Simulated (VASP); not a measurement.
# CuS (Fm-3m) in VASP: further runs

The runs below take CuS through single point, relaxation of cell and atoms, with PBEsol+D3(BJ), LDA, r2SCAN.

Program: VASP 6.6.1. These are calculated values, not measurements. Logs are shortened: lines on timing, memory, paths and dates and some standing lists are left out, and cuts for length are marked.

## (1) The cell of the first run

Symmetry: Fm-3m, No. 225, cubic system. Conventional cell: a = 4.745 Å, b = 4.745 Å, c = 4.745 Å, α = 90.00°, β = 90.00°, γ = 90.00°. Cu (site symmetry m-3m) has 6 S at 2.37 Å within 3.1 Å. S (site symmetry m-3m) has 6 Cu at 2.37 Å within 3.1 Å.

## (2) Single point, PBEsol+D3(BJ)

Input file INCAR:

```
SYSTEM = CuS
ALGO = Normal
EDIFF = 1E-7
ENCUT = 520
GGA = PS
ISIF = 2
ISMEAR = 0
IVDW = 12
LASPH = .TRUE.
LCHARG = .TRUE.
LELF = .TRUE.
LREAL = .FALSE.
LVHAR = .TRUE.
LWAVE = .FALSE.
NBANDS = 16
NELM = 80
PREC = Accurate
SIGMA = 0.15
```

Input file KPOINTS:

```
k-points
0
G
  12 12 12
  0 0 0
```

Input file POSCAR:

```
CuS
1.0
    0.0000000000      2.3727029807      2.3727029807
    2.3727029807      0.0000000000      2.3727029807
    2.3727029807      2.3727029807      0.0000000000
Cu S
1 1
Direct
    0.0000000000      0.0000000000      0.0000000000
    0.5000000000      0.5000000000      0.5000000000
```

Potentials or basis: VASP PAW PBE potentials, release 64 (Cu, S).

On the command line:

```
cat potpaw_PBE.64/Cu/POTCAR potpaw_PBE.64/S/POTCAR > POTCAR
mpirun -np 1 vasp_std > vasp.out
```

OUTCAR:

```text
SYSTEM = CuS
   EDIFF = 1E-7
   ENCUT = 520
   GGA = PS
   ISIF = 2
   ISMEAR = 0
   IVDW = 12
   LASPH = .TRUE.
   LREAL = .FALSE.
   NELM = 80
   PREC = Accurate
 IVDW          = 12

 ion  position               nearest neighbor table
   1  0.000  0.000  0.000-   2 2.37   2 2.37   2 2.37   2 2.37   2 2.37   2 2.37
   2  0.500  0.500  0.500-   1 2.37   1 2.37   1 2.37   1 2.37   1 2.37   1 2.37

  LATTYP: Found a face centered cubic cell.
 ALAT       =     4.7454059614

  Lattice vectors:

 A1 = (   0.0000000000,   2.3727029807,   2.3727029807)
 A2 = (   2.3727029807,   0.0000000000,   2.3727029807)
 A3 = (   2.3727029807,   2.3727029807,   0.0000000000)

Analysis of symmetry for initial positions (statically):
=====================================================================
 Subroutine PRICEL returns:
 Original cell was already a primitive cell.

 Routine SETGRP: Setting up the symmetry group for a
 face centered cubic supercell.

 Subroutine GETGRP returns: Found 48 space group operations
 (whereof 48 operations were pure point group operations)
 out of a pool of 48 trial point group operations.

The static configuration has the point symmetry O_h .

Analysis of symmetry for dynamics (positions and initial velocities):
=====================================================================
 Subroutine PRICEL returns:
 Original cell was already a primitive cell.

 Routine SETGRP: Setting up the symmetry group for a
 face centered cubic supercell.

 Subroutine GETGRP returns: Found 48 space group operations
 (whereof 48 operations were pure point group operations)
 out of a pool of 48 trial point group operations.

The dynamic configuration has the point symmetry O_h .

 Subroutine INISYM returns: Found 48 space group operations
 (whereof 48 operations are pure point group operations),
 and found     1 'primitive' translations

----------------------------------------------------------------------------------------

                                     Primitive cell

  volume of cell :      26.7153

  direct lattice vectors                    reciprocal lattice vectors
     0.000000000  2.372702981  2.372702981    -0.210730127  0.210730127  0.210730127
     2.372702981  0.000000000  2.372702981     0.210730127 -0.210730127  0.210730127
     2.372702981  2.372702981  0.000000000     0.210730127  0.210730127 -0.210730127

  length of vectors
     3.355508735  3.355508735  3.355508735     0.364995286  0.364995286  0.364995286

  position of ions in fractional coordinates (direct lattice)
     0.000000000  0.000000000  0.000000000
     0.500000000  0.500000000  0.500000000

  ion indices of the primitive-cell ions
   primitive index   ion index
                 1           1
                 2           2

----------------------------------------------------------------------------------------

 KPOINTS: k-points

Automatic generation of k-mesh.
 Grid dimensions read from file:
 generate k-points for:   12   12   12

 Generating k-lattice:

  Cartesian coordinates                     Fractional coordinates (reciprocal lattice)
    -0.017560844  0.017560844  0.017560844     0.083333333  0.000000000  0.000000000
     0.017560844 -0.017560844  0.017560844     0.000000000  0.083333333  0.000000000
     0.017560844  0.017560844 -0.017560844     0.000000000  0.000000000  0.083333333

  Length of vectors
     0.030416274  0.030416274  0.030416274

  Shift w.r.t. Gamma in fractional coordinates (k-lattice)
     0.000000000  0.000000000  0.000000000

 Subroutine IBZKPT returns following result:
 ===========================================

 Found     72 irreducible k-points:

 Following reciprocal coordinates:
            Coordinates               Weight
  0.000000  0.000000  0.000000      1.000000
  0.083333  0.000000  0.000000      8.000000
  0.166667  0.000000  0.000000      8.000000
  0.250000  0.000000  0.000000      8.000000
  0.333333  0.000000  0.000000      8.000000
  0.416667  0.000000  0.000000      8.000000
[... 16 lines left out ...]
  0.500000  0.166667  0.000000     24.000000
 -0.416667  0.166667  0.000000     24.000000
 [... further k-points ...]
   k-points           NKPTS =     72   k-points in BZ     NKDIM =     72   number of bands    NBANDS=     16
   number of dos      NEDOS =    301   number of ions     NIONS =      2
   total plane-waves  NPLWV =  21952
   dimension x,y,z NGX =    28 NGY =   28 NGZ =   28
   dimension x,y,z NGXF=    56 NGYF=   56 NGZF=   56
   ions per type =               1   1
   NGX,Y,Z   is equivalent  to a cutoff of  13.87, 13.87, 13.87 a.u.
   NGXF,Y,Z  is equivalent  to a cutoff of  27.74, 27.74, 27.74 a.u.
 SYSTEM =  CuS
   PREC   = accura    normal or accurate (medium, high low for compatibility)
   ISTART =      0    job   : 0-new  1-cont  2-samecut
   ICHARG =      2    charge: 1-file 2-atom 10-const
   ISPIN  =      1    spin polarized calculation?
   LNONCOLLINEAR =      F non collinear calculations
   LSORBIT =      F    spin-orbit coupling
   LASPH  =      T    aspherical Exc in radial PAW
   ENCUT  =  520.0 eV  38.22 Ry    6.18 a.u.   6.24  6.24  6.24*2*pi/ulx,y,z
   NELM   =     80;   NELMIN=  2; NELMDL= -5     # of ELM steps
   EDIFF  = 0.1E-06   stopping-criterion for ELM
   LREAL  =      F    real-space projection
   EDIFFG = 0.1E-05   stopping-criterion for IOM
   NSW    =      0    number of steps for IOM
   IBRION =     -1    ionic relax: 0-MD 1-quasi-New 2-CG
   NFREE  =      0    steps in history (QN), initial steepest desc. (CG)
   ISIF   =      2    stress and relaxation
   ISYM   =      2    0-nonsym 1-usesym 2-fastsym
   POTIM  = 0.5000    time-step for ionic-motion
   TEBEG  =    0.0;   TEEND  =   0.0 temperature during run
   PSTRESS=    0.0 pullay stress
   NELECT =      17.0000    total number of electrons
   NUPDOWN=      -1.0000    fix difference up-down
   EMIN   =  10.00;   EMAX   =-10.00  energy-range for DOS
   EFERMI =   0.00;   METHOD = LEGACY
   ISMEAR =     0;   SIGMA  =   0.15  broadening in eV -4-tet -1-fermi 0-gaus
   EFERMI_NEDOS =   21; number of points for ismear=-14 and -15
   IALGO  =     38    algorithm
   IMIX   =      4    mixing-type and parameters
     AMIX     =   0.40;   BMIX     =  1.00
     AMIX_MAG =   1.60;   BMIX_MAG =  1.00
  volume/ion in A,a.u.               =      13.36        90.14
  Fermi-wavevector in a.u.,A,eV,Ry     =   1.408114  2.660949 26.977422  1.982785
  Thomas-Fermi vector in A             =   2.530304
   LORBIT       =      0    0 simple, 1 ext, 2 COOP (PROOUT), +10 PAW based schemes
   GGA     = PS    functional components
   LHFCALC =     F    Hartree Fock is set to
   AEXX    =    0.0000 exact exchange contribution
   IVDW    =    12    specifies the selected vdW correction
   LEPSILON=     F    determine dielectric tensor
   LRPA    =     F    only Hartree local field effects (RPA)
 non-spin polarized calculation
 Gauss-broadening in eV      SIGMA  =   0.15
  energy-cutoff  :      520.00
  volume of cell :       26.72
 maximum number of plane-waves:       745
 NGX is ok and might be reduce to    28
   NGX = 13   NGY = 13   NGZ = 13

 number of electron      17.0000012 magnetization

 Free energy of the ion-electron system (eV)
  ---------------------------------------------------
  ext. energy  EPLUGINS =         0.00000000
  ---------------------------------------------------
  free energy    TOTEN  =        -8.98154601 eV

  energy without entropy =       -8.96822184  energy(sigma->0) =       -8.97488393

 E-fermi :   7.8787     XC(G=0): -12.0229

 val. band max:        7.8672240153   @ k =  -0.2500   0.3333   0.0833
 cond. band min:       7.8859691601   @ k =   0.3333   0.0833   0.0000
 fundamental gap:      0.0187451449
 Fermi energy:         7.8786791920

 k-point     1 :       0.0000    0.0000    0.0000
  band No.  band energies     occupation
      1      -7.6001      2.00000
      2       4.6034      2.00000
      3       4.6034      2.00000
      4       4.6467      2.00000
      5       4.6467      2.00000
      6       4.6467      2.00000
[... 8 lines left out ...]
     15      21.3779      0.00000
     16      21.3779      0.00000

 k-point     2 :       0.0833    0.0000    0.0000
  band No.  band energies     occupation
      1      -7.4968      2.00000
      2       4.4492      2.00000
      3       4.4492      2.00000
      4       4.5188      2.00000
      5       4.6737      2.00000
      6       4.6737      2.00000
[... 8 lines left out ...]
     15      20.0985      0.00000
     16      21.4264      0.00000

 k-point     3 :       0.1667    0.0000    0.0000
  band No.  band energies     occupation
      1      -7.1947      2.00000
      2       3.9300      2.00000
      3       4.0948      2.00000
      4       4.0948      2.00000
      5       4.7635      2.00000
      6       4.7635      2.00000
[... 8 lines left out ...]
     15      19.3583      0.00000
     16      21.4400      0.00000

 k-point     4 :       0.2500    0.0000    0.0000
  band No.  band energies     occupation
      1      -6.7218      2.00000
      2       2.7554      2.00000
      3       3.7158      2.00000
      4       3.7158      2.00000
      5       4.8913      2.00000
      6       4.8913      2.00000
[... 8 lines left out ...]
     15      19.8910      0.00000
     16      21.1848      0.00000

 k-point     5 :       0.3333    0.0000    0.0000
  band No.  band energies     occupation
      1      -6.1431      2.00000
      2       1.4610      2.00000
      3       3.4043      2.00000
      4       3.4043      2.00000
      5       5.0244      2.00000
      6       5.0244      2.00000
[... 8 lines left out ...]
     15      20.9556      0.00000
     16      21.3422      0.00000

 k-point     6 :       0.4167    0.0000    0.0000
  band No.  band energies     occupation
      1      -5.6029      2.00000
      2       0.4389      2.00000
      3       3.2042      2.00000
      4       3.2042      2.00000
      5       5.1255      2.00000
      6       5.1255      2.00000
[... 8 lines left out ...]
     15      22.1432      0.00000
     16      22.2133      0.00000

 k-point     7 :       0.5000    0.0000    0.0000
  band No.  band energies     occupation
      1      -5.3631      2.00000
      2       0.0319      2.00000
      3       3.1355      2.00000
      4       3.1355      2.00000
      5       5.1632      2.00000
      6       5.1632      2.00000
[... 8 lines left out ...]
     15      22.7729      0.00000
     16      22.9083      0.00000

 k-point     8 :       0.0833    0.0833    0.0000
  band No.  band energies     occupation
      1      -7.4629      2.00000
      2       4.2283      2.00000
      3       4.5987      2.00000
      4       4.5987      2.00000
      5       4.6085      2.00000
      6       4.6201      2.00000
[... 8 lines left out ...]
     15      21.4916      0.00000
     16      21.8719      0.00000

 k-point     9 :       0.1667    0.0833    0.0000
  band No.  band energies     occupation
      1      -7.2288      2.00000
      2       3.7789      2.00000
      3       4.3226      2.00000
      4       4.3436      2.00000
      5       4.6768      2.00000
      6       4.7407      2.00000
[... 8 lines left out ...]
     15      20.8239      0.00000
     16      22.3791      0.00000
[... 172 lines left out ...]
 k-point    19 :       0.1667    0.1667    0.0000
  band No.  band energies     occupation
      1      -7.0689      2.00000
      2       3.3597      2.00000
      3       4.4972      2.00000
      4       4.4972      2.00000
      5       4.5036      2.00000
      6       4.6656      2.00000
[... 8 lines left out ...]
     15      21.8306      0.00000
     16      24.1325      0.00000

 k-point    20 :       0.2500    0.1667    0.0000
  band No.  band energies     occupation
      1      -6.7301      2.00000
      2       2.8248      2.00000
      3       4.1147      2.00000
      4       4.2331      2.00000
      5       4.6321      2.00000
      6       4.8262      2.00000
[... 8 lines left out ...]
     15      21.8028      0.00000
     16      24.0573      0.00000

 k-point    21 :       0.3333    0.1667    0.0000
  band No.  band energies     occupation
      1      -6.2526      2.00000
      2       2.1205      2.00000
      3       3.5473      2.00000
      4       3.8589      2.00000
      5       4.7681      2.00000
      6       5.0111      2.00000
[... 8 lines left out ...]
     15      22.2879      0.00000
     16      23.8084      0.00000

 k-point    22 :       0.4167    0.1667    0.0000
  band No.  band energies     occupation
      1      -5.7228      2.00000
      2       1.2761      2.00000
      3       3.1171      2.00000
      4       3.5308      2.00000
      5       4.9151      2.00000
      6       5.1394      2.00000
[... 8 lines left out ...]
     15      23.0805      0.00000
     16      24.1200      0.00000

 k-point    23 :       0.5000    0.1667    0.0000
  band No.  band energies     occupation
      1      -5.3088      2.00000
      2       0.6157      2.00000
      3       2.9113      2.00000
      4       3.3046      2.00000
      5       5.0534      2.00000
      6       5.1850      2.00000
[... 8 lines left out ...]
     15      23.0967      0.00000
     16      25.0877      0.00000

 k-point    24 :      -0.4167    0.1667    0.0000
  band No.  band energies     occupation
      1      -5.2347      2.00000
      2       0.4940      2.00000
      3       2.8955      2.00000
      4       3.1996      2.00000
      5       5.1432      2.00000
      6       5.1505      2.00000
[... 8 lines left out ...]
     15      22.5349      0.00000
     16      24.7229      0.00000

 [... further k-points ...]

------------------------ aborting loop because EDIFF is reached ----------------------------------------

 Edisp (eV)   -0.80878

 E8    (eV) :    -0.4984

  FORCE on cell =-STRESS in cart. coord.  units (eV):
  Direction    XX          YY          ZZ          XY          YZ          ZX
  --------------------------------------------------------------------------------------
  -------------------------------------------------------------------------------------
  Total       0.04603     0.04603     0.04603     0.00000     0.00000    -0.00000
  in kB       2.76061     2.76061     2.76061     0.00000     0.00000    -0.00000
  external pressure =        2.76 kB  Pullay stress =        0.00 kB

 VOLUME and BASIS-vectors are now :
 -----------------------------------------------------------------------------
  energy-cutoff  :      520.00
  volume of cell :       26.72
      direct lattice vectors                 reciprocal lattice vectors
     0.000000000  2.372702981  2.372702981    -0.210730127  0.210730127  0.210730127
     2.372702981  0.000000000  2.372702981     0.210730127 -0.210730127  0.210730127
     2.372702981  2.372702981  0.000000000     0.210730127  0.210730127 -0.210730127

 POSITION                                       TOTAL-FORCE (eV/Angst)
 -----------------------------------------------------------------------------------
      0.00000      0.00000      0.00000         0.000000     -0.000000      0.000000
      2.37270      2.37270      2.37270        -0.000000      0.000000     -0.000000
 -----------------------------------------------------------------------------------
    total drift:                               -0.000000      0.000000      0.000000

  FREE ENERGIE OF THE ION-ELECTRON SYSTEM (eV)
  ---------------------------------------------------
  free  energy   TOTEN  =        -9.7903211376 eV

  energy  without entropy=       -9.7769969754  energy(sigma->0) =       -9.78365906
```

Wall time 19 s (1 thread of Intel Xeon 6975P-C (Granite Rapids), shared host); peak memory 0.18 GiB.

What came out:

- Free energy: -9.7903 eV
- Pressure: 0.3 GPa
- Band gap on the k mesh: zero (an odd number of electrons rules out a gap without spin polarisation)
- Dispersion energy per atom: -0.404 eV

Caveat: the PAW data sets were made with another functional, which shifts forces and pressure a little. With open d or f shells a metallic result of PBEsol can be an artefact of self-interaction; +U or a hybrid may open a gap.

[end of part 1 of 2]
